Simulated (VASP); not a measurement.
# CaFe2As2: magnetic moments, functional by functional

How much do the magnetic moments of CaFe2As2 depend on the functional? The starting structure is a computed structure from the Materials Project. The reference starts from antiferromagnetic moments, in one pattern that fits into this cell.

Main program and level: VASP 6.6.1; Kohn-Sham DFT with plane waves and PAW; PBEsol, LDA, PBE, r2SCAN, PBEsol + spin-orbit coupling and HSE06.

## Step 1: Set-up

The structure is orthorhombic, space group Fmmm (No. 69). Conventional cell: a = 5.488 Å, b = 5.495 Å, c = 11.802 Å, α = 90.00°, β = 90.00°, γ = 90.00°. Nearest to As lie 4 Fe at 2.45 Å and 1 As at 2.92 Å and 4 Ca at 3.11 Å. Fe has 4 As at 2.45 Å nearest. Nearest to Ca lie 8 As at 3.11 Å. Farther neighbours are not listed.

Coordinates:

```cif
data_structure
_symmetry_space_group_name_H-M 'Fmmm'
_symmetry_Int_Tables_number 69
_cell_length_a 5.4880
_cell_length_b 5.4952
_cell_length_c 11.8024
_cell_angle_alpha 90.000
_cell_angle_beta 90.000
_cell_angle_gamma 90.000
_cell_volume 355.93
loop_
_atom_site_label
_atom_site_type_symbol
_atom_site_symmetry_multiplicity
_atom_site_Wyckoff_symbol
_atom_site_fract_x
_atom_site_fract_y
_atom_site_fract_z
_atom_site_occupancy
As1 As 8 i 0.50000 0.00000 0.62376 1
Fe1 Fe 8 f 0.25000 0.25000 0.75000 1
Ca1 Ca 4 b 0.50000 0.00000 0.00000 1
```

## Step 2: Run with PBEsol

PBEsol restores the gradient expansion of exchange and is tuned for the cells of solids.

Input file INCAR:

```
SYSTEM = CaFe2As2
PREC = Accurate
ENCUT = 400
EDIFF = 1E-07
NELM = 200
ISMEAR = 1
SIGMA = 0.15
LREAL = .FALSE.
ALGO = Normal
GGA = PS
NBANDS = 26
ISPIN = 2
MAGMOM = 0 0 3.6 -3.6 0
LASPH = .TRUE.
LMAXMIX = 4
LORBIT = 11
LWAVE = .FALSE.
LCHARG = .FALSE.
KPAR = 8
```

Input file POSCAR:

```
CaFe2As2
1.0
    2.7440008356      2.7476037344      0.0000000000
   -2.7440008356      2.7476037344      0.0000000000
    2.7440008356      0.0000000000      5.9011939204
As Fe Ca
2 2 1
Direct
    0.8762355000      0.1237645000      0.2475290000
    0.1237645000      0.8762355000      0.7524710000
    0.7500000000      0.7500000000      0.5000000000
    0.2500000000      0.2500000000      0.5000000000
    0.5000000000      0.5000000000      0.0000000000
```

Input file KPOINTS:

```
Automatic mesh
0
Gamma
8 8 8
0 0 0
```

The projector-augmented-wave data sets are As, Fe and Ca_sv (PBE family, release 64).

The run is started by

```console
$ mpirun -np 8 vasp_std
```

The log of the run:

```text
[banner, memory and clock lines left out]
running    8 mpi-ranks, on    1 nodes
 distrk:  each k-point on    1 cores,    8 groups
 distr:  one band on    1 cores,    1 groups

 POSCAR found type information on POSCAR AsFeCa
 POSCAR found :  3 types and       5 ions
|                                                                             |
|           W    W    AA    RRRRR   N    N  II  N    N   GGGG   !!!           |
|           W    W   A  A   R    R  NN   N  II  NN   N  G    G  !!!           |
|           W    W  A    A  R    R  N N  N  II  N N  N  G       !!!           |
|           W WW W  AAAAAA  RRRRR   N  N N  II  N  N N  G  GGG   !            |
|           WW  WW  A    A  R   R   N   NN  II  N   NN  G    G                |
|           W    W  A    A  R    R  N    N  II  N    N   GGGG   !!!           |
|                                                                             |
|     For optimal performance we recommend to set                             |
|       NCORE = 2 up to number-of-cores-per-socket                            |
|     NCORE specifies how many cores store one orbital (NPAR=cpu/NCORE).      |
|     This setting can greatly improve the performance of VASP for DFT.       |
|     The default, NCORE=1 might be grossly inefficient on modern             |
|     multi-core architectures or massively parallel machines. Do your        |
|     Unfortunately you need to use the default for GW and RPA                |
|     calculations (for HF NCORE is supported but not extensively tested      |
|     yet).                                                                   |
|                                                                             |

|                                                                             |
|               ----> ADVICE to this user running VASP <----                  |
|                                                                             |
|     You enforced a specific xc type in the INCAR file but a different       |
|     [... a line on the potential file left out ...]
|     I HOPE YOU KNOW WHAT YOU ARE DOING!                                     |
|                                                                             |

 LDA part: xc-table for (Slater+PW92), standard interpolation
 POSCAR, INCAR and KPOINTS ok, starting setup
 FFT: planning ... GRIDC
 FFT: planning ... GRID_SOFT
 FFT: planning ... GRID
 WAVECAR not read
 entering main loop
       N       E                     dE             d eps       ncg     rms          rms(c)
DAV:   1     0.247269719511E+03    0.24727E+03   -0.13514E+04  9880   0.115E+03
DAV:   2    -0.163586856172E+02   -0.26363E+03   -0.25472E+03  9886   0.330E+02
DAV:   3    -0.356110561250E+02   -0.19252E+02   -0.18654E+02 16218   0.898E+01
DAV:   4    -0.365171895510E+02   -0.90613E+00   -0.89543E+00 14624   0.177E+01
DAV:   5    -0.365768928111E+02   -0.59703E-01   -0.59624E-01 17264   0.369E+00    0.204E+01
DAV:   6    -0.523275227088E+02   -0.15751E+02   -0.14195E+02 14302   0.136E+02    0.533E+01
DAV:   7    -0.324644287882E+02    0.19863E+02   -0.57276E+01 13418   0.985E+01    0.570E+00
DAV:   8    -0.325229901361E+02   -0.58561E-01   -0.61861E+00 15880   0.154E+01    0.256E+00
DAV:   9    -0.324162802077E+02    0.10671E+00   -0.64385E-01 15832   0.656E+00    0.112E+00
DAV:  10    -0.324205731253E+02   -0.42929E-02   -0.77854E-02 14284   0.174E+00    0.421E-01
DAV:  11    -0.324203688498E+02    0.20428E-03   -0.70004E-03 16074   0.663E-01    0.495E-01
DAV:  12    -0.324194666352E+02    0.90221E-03   -0.31716E-03 15456   0.616E-01    0.103E-01
DAV:  13    -0.324194945930E+02   -0.27958E-04   -0.88759E-04 13726   0.217E-01    0.516E-02
DAV:  14    -0.324194888356E+02    0.57574E-05   -0.70520E-05 14832   0.651E-02    0.252E-02
DAV:  15    -0.324194905840E+02   -0.17484E-05   -0.22809E-05 16606   0.422E-02    0.970E-03
DAV:  16    -0.324194912871E+02   -0.70315E-06   -0.36345E-06 14142   0.175E-02    0.313E-03
DAV:  17    -0.324194912554E+02    0.31667E-07   -0.56310E-07 13196   0.566E-03
   1 F= -.32419491E+02 E0= -.32416390E+02  d E =-.930478E-02  mag=    -0.0000
```

Wall time 51 s (8 MPI ranks of Intel Xeon Platinum 8259CL at 2.50GHz (Skylake/Cascade Lake), shared host); peak memory 3.2 GiB.

Lines that name or quote the potential files are left out of all logs, and their timing lines are given in words.

OUTCAR, selected parts (step 2):

```text
ion  position               nearest neighbor table
   1  0.876  0.124  0.248-   3 2.45   3 2.45   4 2.45   4 2.45
   2  0.124  0.876  0.752-   3 2.45   3 2.45   4 2.45   4 2.45
   3  0.750  0.750  0.500-   1 2.45   2 2.45   1 2.45   2 2.45   4 2.74   4 2.74   4 2.75   4 2.75

  LATTYP: Found a face centered orthorhombic cell.
 ALAT       =     5.4880016712
 B/A-ratio  =     1.0013130094
 C/A-ratio  =     2.1505802199

 Subroutine GETGRP returns: Found  8 space group operations
 (whereof  8 operations were pure point group operations)

The static configuration has the point symmetry D_2h.

 Found     95 irreducible k-points:

   k-points           NKPTS =     95   k-points in BZ     NKDIM =     95   number of bands    NBANDS=     26

   dimension x,y,z NGX =    28 NGY =   28 NGZ =   42
   dimension x,y,z NGXF=    56 NGYF=   56 NGZF=   84

   ENCUT  =  400.0 eV  29.40 Ry    5.42 a.u.   6.33  6.33 10.61*2*pi/ulx,y,z

   NELECT =      36.0000    total number of electrons

 k-points in reciprocal lattice and weights: Automatic mesh
   0.00000000  0.00000000  0.00000000       0.002
   0.12500000  0.00000000  0.00000000       0.016
   0.25000000  0.00000000  0.00000000       0.016
   0.37500000  0.00000000  0.00000000       0.016
   0.50000000  0.00000000  0.00000000       0.008
   0.12500000  0.12500000  0.00000000       0.004
   0.25000000  0.12500000  0.00000000       0.016
   0.37500000  0.12500000  0.00000000       0.016
   0.50000000  0.12500000  0.00000000       0.016
[...]
0.37500000  0.37500000  0.50000000       0.004
   0.50000000  0.50000000  0.50000000       0.002

 average (electrostatic) potential at core
       1 -49.0850       2 -49.0850       3 -43.6874       4 -43.6874       5 -44.5498

 E-fermi :   5.3514

 spin component 1
 k-point     1 :       0.0000    0.0000    0.0000
  band No.  band energies     occupation
    ...
     14       3.3635      1.00000
     15       4.9555      1.00061
     16       5.0322      1.00517
     17       5.0333      1.00530
     18       5.2446      0.96398
     19       5.9491     -0.00000
     20       6.0612     -0.00000
     21       6.9798     -0.00000
     22       6.9801     -0.00000
     23       7.4531     -0.00000
    ...

 k-point     2 :       0.1250    0.0000    0.0000
  band No.  band energies     occupation
    ...
     14       3.4178      1.00000
     15       4.5912      1.00000
     16       4.9502      1.00051
     17       4.9943      1.00194
     18       5.2647      0.91009
     19       5.7915     -0.00013
     20       6.0986     -0.00000
     21       6.7899     -0.00000
     22       6.9955     -0.00000
     23       8.1173     -0.00000
    ...

 k-point     3 :       0.2500    0.0000    0.0000
  band No.  band energies     occupation
    ...
     14       3.4192      1.00000
     15       4.1569      1.00000
     16       4.7243      1.00000
     17       4.8264      1.00000
     18       5.2704      0.89157
     19       5.5759     -0.02781
     20       6.1340     -0.00000
     21       6.6279     -0.00000
     22       7.4403     -0.00000
     23       7.7678     -0.00000
    ...

 k-point     4 :       0.3750    0.0000    0.0000
  band No.  band energies     occupation
    ...
     14       3.5775      1.00000
     15       3.8944      1.00000
     16       4.4255      1.00000
     17       4.5808      1.00000
     18       5.2241      1.00159
     19       5.5915     -0.02306
     20       5.9553     -0.00000
     21       6.8594     -0.00000
     22       6.9842     -0.00000
     23       8.2195     -0.00000
    ...

 k-point     5 :       0.5000    0.0000    0.0000
  band No.  band energies     occupation
    ...
     14       3.6678      1.00000
     15       3.7535      1.00000
     16       4.2238      1.00000
     17       4.4833      1.00000
     18       5.2060      1.02166
     19       5.7434     -0.00069
     20       5.8629     -0.00001
     21       6.3497     -0.00000
     22       7.3308     -0.00000
     23       8.2198     -0.00000
    ...

 k-point     6 :       0.1250    0.1250    0.0000
  band No.  band energies     occupation
    ...
     14       3.4201      1.00000
     15       4.4809      1.00000
     16       4.6643      1.00000
     17       5.0330      1.00527
     18       5.2122      1.01595
     19       5.6794     -0.00418
     20       6.0964     -0.00000
     21       6.2982     -0.00000
     22       7.7757     -0.00000
     23       8.1561     -0.00000
    ...

  Total       -3.2766985     -3.3553472     -5.3219015      0.0000000      0.0000000      0.0000000
  in kB      -58.9982114    -60.4143104    -95.8228749      0.0000000      0.0000000      0.0000000
  external PRESSURE =     -71.7451322 kB  Pullay stress =       0.0000000 kB

  energy-cutoff  :      400.00
  volume of cell :       88.98
      direct lattice vectors                 reciprocal lattice vectors
     2.744000836  2.747603734  0.000000000     0.182215688  0.181976751 -0.084728617
    -2.744000836  2.747603734  0.000000000    -0.182215688  0.181976751  0.084728617
     2.744000836  0.000000000  5.901193920     0.000000000  0.000000000  0.169457234

 POSITION                                       TOTAL-FORCE (eV/Angst)
 -----------------------------------------------------------------------------------
      2.74400      2.74760      1.46072         0.000000      0.000000      1.904085
      0.00000      2.74760      4.44048        -0.000000      0.000000     -1.904085
      1.37200      4.12141      2.95060        -0.000000      0.000000      0.000000
      1.37200      1.37380      2.95060        -0.000000     -0.000000      0.000000
      0.00000      2.74760      0.00000        -0.000000      0.000000      0.000000
 -----------------------------------------------------------------------------------
    total drift:                               -0.000000      0.000000      0.000000

  FREE ENERGIE OF THE ION-ELECTRON SYSTEM (eV)
  ---------------------------------------------------
  free  energy   TOTEN  =       -32.4194912554 eV

  energy  without entropy=      -32.4101864782  energy(sigma->0) =      -32.41638966

 total charge
# of ion       s       p       d       tot
------------------------------------------
    1        1.218   1.549   0.061   2.828
    2        1.218   1.549   0.061   2.828
    3        0.375   0.435   6.312   7.123
    4        0.375   0.435   6.312   7.123
    5        2.030   5.842   0.268   8.140
--------------------------------------------------
tot          5.216   9.811  13.014  28.041

 magnetization (x)
# of ion       s       p       d       tot
------------------------------------------
    1        0.000   0.000   0.000   0.000
    2        0.000   0.000   0.000   0.000
    3        0.026   0.038   1.961   2.026
    4       -0.026  -0.038  -1.961  -2.026
    5        0.000   0.000   0.000   0.000
--------------------------------------------------
tot          0.000   0.000   0.000   0.000

[... 1 further part left out ...]
```

The PAW data sets were made with PBE, which is usual practice but a small mismatch for other functionals. At this level the cell is under a tension of 7.2 GPa, so at these settings it is away from equilibrium.

PBEsol: the moments inside the Fe spheres have a mean size of 2.03 μB, and the cell carries 0.00 μB, with no gap.

## Step 3: Run with LDA

LDA, the lowest rung, knows the local density alone.

Changes to INCAR since step 2:

```diff
@@ -9,3 +9,3 @@
 ALGO = Normal
-GGA = PS
+GGA = CA
 NBANDS = 26
```

POSCAR is that of step 2.

KPOINTS is that of step 2.

Potentials, in the order of the species: As, Fe and Ca_sv (LDA family, release 64).

The run is started by

```console
$ mpirun -np 8 vasp_std
```

The log of the run:

```text
[banner, memory and clock lines left out]
running    8 mpi-ranks, on    1 nodes
[...]
[... a notice as in an earlier step ...]

 LDA part: xc-table for (Slater(with rela. corr.)+CA(PZ))
 , standard interpolation
 POSCAR, INCAR and KPOINTS ok, starting setup
[...]
entering main loop
       N       E                     dE             d eps       ncg     rms          rms(c)
DAV:   1     0.252692405690E+03    0.25269E+03   -0.13445E+04  9880   0.116E+03
DAV:   2    -0.164303324284E+02   -0.26912E+03   -0.25982E+03  9886   0.335E+02
DAV:   3    -0.361981453935E+02   -0.19768E+02   -0.19094E+02 16372   0.925E+01
DAV:   4    -0.371728698814E+02   -0.97472E+00   -0.96197E+00 14640   0.185E+01
[...]
DAV:  15    -0.337618961951E+02    0.16549E-05   -0.11955E-05 13782   0.218E-02    0.778E-03
DAV:  16    -0.337618964812E+02   -0.28606E-06   -0.27685E-06 17422   0.113E-02    0.342E-03
DAV:  17    -0.337618964509E+02    0.30253E-07   -0.59598E-07 13456   0.606E-03
   1 F= -.33761896E+02 E0= -.33759635E+02  d E =-.678418E-02  mag=    -0.0000
```

Elapsed: 49 s, on 8 MPI ranks; peak memory 2.9 GiB; 6.4 min of CPU time.

From OUTCAR (step 3):

```text
  Total       -6.1392987     -6.2142168     -8.3292158     -0.0000000      0.0000000      0.0000000
  in kB     -110.5404240   -111.8893535   -149.9707205     -0.0000000      0.0000000      0.0000000
  external PRESSURE =    -124.1334993 kB  Pullay stress =       0.0000000 kB

 POSITION                                       TOTAL-FORCE (eV/Angst)
 -----------------------------------------------------------------------------------
      2.74400      2.74760      1.46072         0.000000     -0.000000      2.402975
      0.00000      2.74760      4.44048        -0.000000     -0.000000     -2.402975
      1.37200      4.12141      2.95060         0.000000      0.000000     -0.000000
      1.37200      1.37380      2.95060         0.000000     -0.000000     -0.000000
      0.00000      2.74760      0.00000        -0.000000     -0.000000     -0.000000
 -----------------------------------------------------------------------------------
    total drift:                               -0.000000      0.000000      0.000000

  FREE ENERGIE OF THE ION-ELECTRON SYSTEM (eV)
  ---------------------------------------------------
  free  energy   TOTEN  =       -33.7618964509 eV

  energy  without entropy=      -33.7551122743  energy(sigma->0) =      -33.75963506

 magnetization (x)
# of ion       s       p       d       tot
------------------------------------------
    1        0.000   0.000   0.000   0.000
    2        0.000   0.000   0.000   0.000
    3        0.018   0.028   1.551   1.598
    4       -0.018  -0.028  -1.551  -1.598
    5        0.000   0.000   0.000   0.000
--------------------------------------------------
tot          0.000   0.000  -0.000  -0.000

[... 2 parts as in an earlier step ...]

[... 1 further part left out ...]
[key lines of the parts left out:]
E-fermi :   5.2670
```

LDA: the moments inside the Fe spheres have a mean size of 1.60 μB, and the cell carries 0.00 μB, with no gap.

## Step 4: Run with PBE

PBE, the usual starting point, adds the gradient of the density.

Changes to INCAR since step 3:

```diff
@@ -9,3 +9,3 @@
 ALGO = Normal
-GGA = CA
+GGA = PE
 NBANDS = 26
```

POSCAR is that of step 3.

KPOINTS is that of step 3.

The projector-augmented-wave data sets are As, Fe and Ca_sv (PBE family, release 64).

The run is started by

```console
$ mpirun -np 8 vasp_std
```

The log of the run:

```text
[banner, memory and clock lines left out]
running    8 mpi-ranks, on    1 nodes
[...]
[... a notice as in an earlier step ...]

 LDA part: xc-table for (Slater+PW92), standard interpolation
 POSCAR, INCAR and KPOINTS ok, starting setup
[...]
entering main loop
       N       E                     dE             d eps       ncg     rms          rms(c)
DAV:   1     0.249772746854E+03    0.24977E+03   -0.13552E+04  9880   0.115E+03
DAV:   2    -0.135731711455E+02   -0.26335E+03   -0.25445E+03  9888   0.330E+02
DAV:   3    -0.327505909424E+02   -0.19177E+02   -0.18589E+02 16246   0.896E+01
DAV:   4    -0.336458737585E+02   -0.89528E+00   -0.88479E+00 14576   0.176E+01
[...]
DAV:  15    -0.299575134631E+02   -0.62701E-05   -0.25682E-05 15628   0.413E-02    0.876E-03
DAV:  16    -0.299575144251E+02   -0.96195E-06   -0.46192E-06 12974   0.152E-02    0.361E-03
DAV:  17    -0.299575143565E+02    0.68552E-07   -0.31745E-07 12704   0.567E-03
   1 F= -.29957514E+02 E0= -.29954859E+02  d E =-.796694E-02  mag=    -0.0000
```

Elapsed: 51 s, on 8 MPI ranks; peak memory 3.2 GiB.

Parts of OUTCAR (step 4):

```text
  Total       -0.7159928     -0.7942378     -2.8856820      0.0000000      0.0000000      0.0000000
  in kB      -12.8917239    -14.3005559    -51.9578088      0.0000000      0.0000000      0.0000000
  external PRESSURE =     -26.3833628 kB  Pullay stress =       0.0000000 kB

 POSITION                                       TOTAL-FORCE (eV/Angst)
 -----------------------------------------------------------------------------------
      2.74400      2.74760      1.46072        -0.000000     -0.000000      1.664607
      0.00000      2.74760      4.44048         0.000000     -0.000000     -1.664607
      1.37200      4.12141      2.95060        -0.000000      0.000000     -0.000000
      1.37200      1.37380      2.95060        -0.000000     -0.000000      0.000000
      0.00000      2.74760      0.00000        -0.000000     -0.000000      0.000000
 -----------------------------------------------------------------------------------
    total drift:                               -0.000000      0.000000      0.000000

  FREE ENERGIE OF THE ION-ELECTRON SYSTEM (eV)
  ---------------------------------------------------
  free  energy   TOTEN  =       -29.9575143565 eV

  energy  without entropy=      -29.9495474205  energy(sigma->0) =      -29.95485871

 magnetization (x)
# of ion       s       p       d       tot
------------------------------------------
    1        0.000   0.000   0.000   0.000
    2        0.000   0.000   0.000   0.000
    3        0.027   0.040   2.009   2.076
    4       -0.027  -0.040  -2.009  -2.076
    5        0.000   0.000   0.000   0.000
--------------------------------------------------
tot          0.000   0.000  -0.000  -0.000

[... 2 parts as in an earlier step ...]

[... 1 further part left out ...]
[key lines of the parts left out:]
E-fermi :   5.5106
```

PBE: the moments inside the Fe spheres have a mean size of 2.08 μB, and the cell carries 0.00 μB, with no gap.

(Part 1 of 2 ends here.)

[Lines on the potential files, build, host, timing and source positions are cut from VASP's logs without a mark.]

[Logs are printed without paths, hosts, clocks, repeated set-up lines and the standing remarks that a program may print on its own settings, such as how far it seeks lower states.]

[Hosts, paths, dates, database ids (printed as entryN), source tags and the programs' standing remarks are cut or masked in the printed files.]
